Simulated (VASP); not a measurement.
# CaC2 in VASP: further runs, part 2 of 2

VASP 6.6.1. The steps go on from the part before.

## Step 3: Single point, PBEsol

INCAR

```
PREC = Accurate
ENCUT = 600
EDIFF = 1E-6
ISMEAR = -1
SIGMA = 0.05
LREAL = F
LASPH = T
NELM = 120
ALGO = Normal
ISIF = 2
LWAVE = F
LCHARG = F
GGA = PS
NBANDS = 27
GGA_COMPAT = F
```

KPOINTS

```
regular mesh
0
Gamma
  6 6 4
```

POSCAR

```
CaC2
1.0
    3.5287919357     -1.8781200284      0.0012272904
    3.5396860866      1.8987544601      0.0008009686
   -2.1354753169     -0.0068115856      7.0288157857
Ca C
2 4
Direct
    0.7809298365      0.8284165679      0.7645521833
    0.1865528292      0.2258421480      0.2577191880
    0.0597379839      0.1115434294      0.5765675025
    0.9077536667      0.9427129651      0.4457030056
    0.4367478941      0.4757506635      0.0700483625
    0.5307485540      0.5785077782      0.9522230599
```

Potentials or basis: VASP PAW PBE potentials, release 64 (Ca_sv, C).

The run is started by

```sh
$ cat potpaw_PBE.64/Ca_sv/POTCAR potpaw_PBE.64/C/POTCAR > POTCAR
$ mpirun -np 1 vasp_std > vasp.out
```

OUTCAR:

```text
PREC = Accurate
   ENCUT = 600
   EDIFF = 1E-6
   ISMEAR = -1
   LREAL = F
   LASPH = T
   NELM = 120
   ISIF = 2
   GGA = PS

 ion  position               nearest neighbor table
   1  0.781  0.828  0.765-   6 2.54   3 2.57   3 2.58
   2  0.187  0.226  0.258-   5 2.54   4 2.57   4 2.58
   3  0.060  0.112  0.577-   4 1.26   1 2.57   1 2.58
   4  0.908  0.943  0.446-   3 1.26   2 2.57   2 2.58
   5  0.437  0.476  0.070-   6 1.26   2 2.54
   6  0.531  0.579  0.952-   5 1.26   1 2.54

  LATTYP: Found a triclinic cell.
 ALAT       =     4.0167955802
 B/A-ratio  =     0.9402744424
 C/A-ratio  =     1.8288351483
 COS(alpha) =     0.0018737344
 COS(beta)  =     0.2564157578
 COS(gamma) =     0.4752436051

  Lattice vectors:

 A1 = (  -3.5396860866,  -1.8987544601,  -0.0008009686)
 A2 = (  -0.0108941509,  -3.7768744885,   0.0004263218)
 A3 = (  -2.1354753169,  -0.0068115856,   7.0288157857)

Analysis of symmetry for initial positions (statically):
=====================================================================
[... 181 lines left out ...]
 val. band max:        0.9715182042   @ k =  -0.3333  -0.3333   0.2500
 cond. band min:       3.0014599469   @ k =   0.5000  -0.0000   0.5000
 fundamental gap:      2.0299417427
 Fermi energy:         2.0262445214

 k-point     1 :       0.0000    0.0000    0.0000
  band No.  band energies     occupation
      1     -37.1140      2.00000
      2     -37.1053      2.00000
      3     -18.3873      2.00000
      4     -18.2289      2.00000
      5     -18.1700      2.00000
      6     -18.1572      2.00000
[... 709 lines left out ...]
     26       8.6723      0.00000
     27       8.8275      0.00000

 [... further k-points ...]

------------------------ aborting loop because EDIFF is reached ----------------------------------------

  FORCE on cell =-STRESS in cart. coord.  units (eV):
  Direction    XX          YY          ZZ          XY          YZ          ZX
  --------------------------------------------------------------------------------------
  -------------------------------------------------------------------------------------
  Total        0.2706308      0.0876591      0.2537799     -0.0026354      0.0060258     -0.0157370
  in kB        4.6210748      1.4967968      4.3333423     -0.0450000      0.1028923     -0.2687120
  external PRESSURE =       3.4837380 kB  Pullay stress =       0.0000000 kB

 VOLUME and BASIS-vectors are now :
 -----------------------------------------------------------------------------
  energy-cutoff  :      600.00
  volume of cell :       93.83
      direct lattice vectors                 reciprocal lattice vectors
     3.528791936 -1.878120028  0.001227290     0.142234948 -0.265174609  0.042956448
     3.539686087  1.898754460  0.000800969     0.140689084  0.264368235  0.042999965
    -2.135475317 -0.006811586  7.028815786    -0.000040868  0.000016176  0.142259076

 POSITION                                       TOTAL-FORCE (eV/Angst)
 -----------------------------------------------------------------------------------
      4.05539      0.10107      5.37552         0.002185     -0.000319     -0.000052
      0.90736      0.07669      1.81187        -0.002023      0.000248     -0.000059
     -0.62561      0.09567      4.05275         0.085553      0.003044      0.092087
      5.58839      0.08207      3.13463        -0.085606     -0.003016     -0.092011
      3.07561      0.08259      0.49327        -0.100052     -0.001198      0.084741
      1.88719      0.09515      6.69412         0.099944      0.001241     -0.084705
 -----------------------------------------------------------------------------------
    total drift:                                0.000054      0.000029      0.000022

  FREE ENERGIE OF THE ION-ELECTRON SYSTEM (eV)
  ---------------------------------------------------
  free  energy   TOTEN  =       -42.4026431491 eV

  energy  without entropy=      -42.4026431489  energy(sigma->0) =      -42.40264315
```

stdout:

```text
POSCAR found type information on POSCAR CaC
 POSCAR found :  2 types and       6 ions
 scaLAPACK will be used
 -----------------------------------------------------------------------------
|                                                                             |
|                                                                             |
|     You enforced a specific xc type in the INCAR file but a different       |
|     I HOPE YOU KNOW WHAT YOU ARE DOING!                                     |
|                                                                             |
 -----------------------------------------------------------------------------

 LDA part: xc-table for (Slater+PW92), standard interpolation
 POSCAR, INCAR and KPOINTS ok, starting setup
 FFT: planning ... GRIDC
 FFT: planning ... GRID_SOFT
 FFT: planning ... GRID
 WAVECAR not read
 entering main loop
```

Run time: 2.5 min. Hardware: 1 thread of AMD EPYC 9R14 (Zen 4), shared host; peak memory 0.33 GiB.

Results:

| Quantity | Value |
| --- | --- |
| Free energy | -42.4026 eV |
| Pressure | 0.3 GPa |
| Largest force | 0.131 eV/Å |
| Band gap on the k mesh | 2.03 eV (least direct gap 2.57 eV) |

Forces in eV/Å, atoms in the order of the input:
```
Ca   0.002  0.000  0.000
Ca  -0.002  0.000  0.000
C    0.086  0.003  0.092
C   -0.086 -0.003 -0.092
C   -0.100 -0.001  0.085
C    0.100  0.001 -0.085
```

Stress tensor (GPa, compression positive):
```
 0.46  0.00 -0.03
 0.00  0.15  0.01
-0.03  0.01  0.43
```

Caveat: the PAW data sets were made with another functional, which shifts forces and pressure a little.

## Step 4: Relaxation of cell and atoms, PBEsol

This run uses another cell than the first one, of 16.21 Å³/atom.

INCAR

```
SYSTEM = CaC2
PREC = Accurate
ENCUT = 600
EDIFF = 1E-7
ISMEAR = -1
SIGMA = 0.03
LREAL = .False.
LASPH = .True.
NELM = 120
ALGO = Normal
ISIF = 3
LWAVE = .False.
LCHARG = .False.
GGA = PS
IBRION = 2
NSW = 100
EDIFFG = -0.01
GGA_COMPAT = .False.
NELMIN = 4
```

KPOINTS

```
Automatic mesh
0
Gamma
  6 6 4
  0 0 0
```

POSCAR

```
CaC2
1.0
    3.5788989333     -1.9152936250      0.0000000000
    3.5788989333      1.9152936250      0.0000000000
   -2.1642492833      0.0000000000      7.0929296546
Ca C
2 4
Direct
    0.7974093300      0.7974093300      0.7535103500
    0.2025906700      0.2025906700      0.2464896500
    0.0792224300      0.0792224300      0.5643075300
    0.9207775700      0.9207775700      0.4356924700
    0.4518578900      0.4518578900      0.0582502100
    0.5481421100      0.5481421100      0.9417497900
```

The run is started by

```sh
$ cat potpaw_PBE.64/Ca_sv/POTCAR potpaw_PBE.64/C/POTCAR > POTCAR
$ mpirun -np 1 vasp_std > vasp.out
```

Run time: 14 min. Hardware: 1 thread of AMD EPYC 9R14 (Zen 4), shared host; peak memory 0.28 GiB.

It converged, with:

```yaml
Free_energy: -42.4058 eV
Relaxed_volume: 15.69 Å³/atom
Relaxed_cell: a = 4.015 Å, b = 4.015 Å, c = 7.348 Å, α = 104.86°, β = 104.86°, γ = 56.15°
Space_group_after_relaxing_to_0.1_Å: C2/m (No. 12)
Energy_gained_by_relaxing: 4.1 meV/atom
Ionic_steps: 16
Pressure_after_relaxing: 0.0 GPa
Largest_force_after_relaxing: 0.007 eV/Å
Band_gap_on_the_k_mesh: 2.05 eV (least direct gap 2.57 eV)
```

Forces on the atoms (eV/Å):
```
Ca  -0.006  0.000  0.001
Ca   0.006  0.000 -0.001
C    0.002  0.000  0.001
C   -0.002  0.000 -0.001
C   -0.006  0.000 -0.004
C    0.006  0.000  0.004
```

Stress tensor (GPa, compression positive):
```
-0.09  0.00  0.01
 0.00  0.01  0.00
 0.01  0.00  0.00
```

Step by step:
```csv
step,energy change (eV),largest force (eV/Å),pressure (GPa),volume (Å³)
1,0.0000,0.6968,-1.03,97.24
2,0.1953,3.7181,-5.54,95.78
3,-0.0086,0.1330,-1.87,97.00
4,-0.0238,0.0545,-0.11,94.43
5,-0.0239,0.0586,0.00,94.29
6,-0.0231,0.3358,-0.03,94.18
7,-0.0240,0.0551,-0.01,94.26
8,-0.0243,0.0415,0.00,94.20
9,-0.0245,0.0207,0.03,94.06
10,-0.0245,0.0231,0.03,94.09
11,-0.0246,0.0621,0.05,94.09
12,-0.0246,0.0941,0.06,94.09
13,-0.0246,0.0861,0.05,94.09
14,-0.0247,0.0623,0.03,94.10
15,-0.0247,0.0161,-0.02,94.12
16,-0.0248,0.0073,-0.03,94.12
```

Final structure:
```
Ca C
1.0
     3.54229   -1.88959    0.00173
     3.54229    1.88959    0.00173
    -2.13869    0.00000    7.02959
Ca C
2 4
Direct
  0.79926 0.79926 0.75341
  0.20074 0.20074 0.24659
  0.08029 0.08029 0.56539
  0.91971 0.91971 0.43461
  0.45083 0.45083 0.05898
  0.54917 0.54917 0.94102
```

Levels at points of the mesh, in eV from the valence-band top:
| k point | band 14 | band 15 | band 16 | band 17 | band 18 | band 19 | band 20 | band 21 | band 22 |
| --- | --- | --- | --- | --- | --- | --- | --- | --- | --- |
| (0.00, 0.00, 0.00) | -1.12 | -0.88 | -0.77 | -0.52 | -0.29 | 2.96 | 3.90 | 4.78 | 4.90 |
| (0.50, 0.00, 0.00) | -2.25 | -1.25 | -1.16 | -0.51 | -0.30 | 3.05 | 3.58 | 4.82 | 5.87 |
| (0.50, 0.50, 0.00) | -1.55 | -1.24 | -0.86 | -0.63 | -0.16 | 3.98 | 5.31 | 5.40 | 6.14 |
| (0.00, 0.00, 0.50) | -1.45 | -0.91 | -0.61 | -0.28 | -0.25 | 3.51 | 3.86 | 4.70 | 4.74 |
| (0.50, 0.00, 0.50) | -1.75 | -1.21 | -1.00 | -0.66 | -0.52 | 2.05 | 4.25 | 5.67 | 6.43 |
| (0.50, 0.50, 0.50) | -1.98 | -1.20 | -0.90 | -0.18 | -0.07 | 4.45 | 4.96 | 5.47 | 6.23 |

Caveat: the PAW data sets were made with another functional, which shifts forces and pressure a little. A k mesh can miss the band edges.

## Step 5: Summary

```csv
task,cell,smearing,gap on the mesh (eV),pressure (GPa),largest force (eV/Å)
single point,"a = 4.008, b = 4.008, c = 7.346 Å, angles 104.8, 104.8, 56.2°, 6 atoms, atomic positions A",fermi-dirac 0.03 eV,2.05,0.3,0.13
single point,"a = 3.997, b = 4.017, c = 7.346 Å, angles 104.9, 104.8, 56.2°, 6 atoms, atomic positions B",fermi-dirac 0.05 eV,2.03,0.3,0.13
relaxation of cell and atoms,"relaxed from a = 4.059, b = 4.059, c = 7.416 Å, angles 104.9, 104.9, 56.3°, 6 atoms, atomic positions C",fermi-dirac 0.03 eV,2.05,0.0,0.01
```

Alike in all rows: level PBEsol; potentials or basis VASP PAW PBE potentials, release 64 (Ca_sv, C); no spin polarisation; k mesh 6 × 6 × 4; cutoff (eV) 600.

Caveats: the PAW data sets were made with another functional, which shifts forces and pressure a little.

Absolute energies hang on the potentials; compare differences alone.
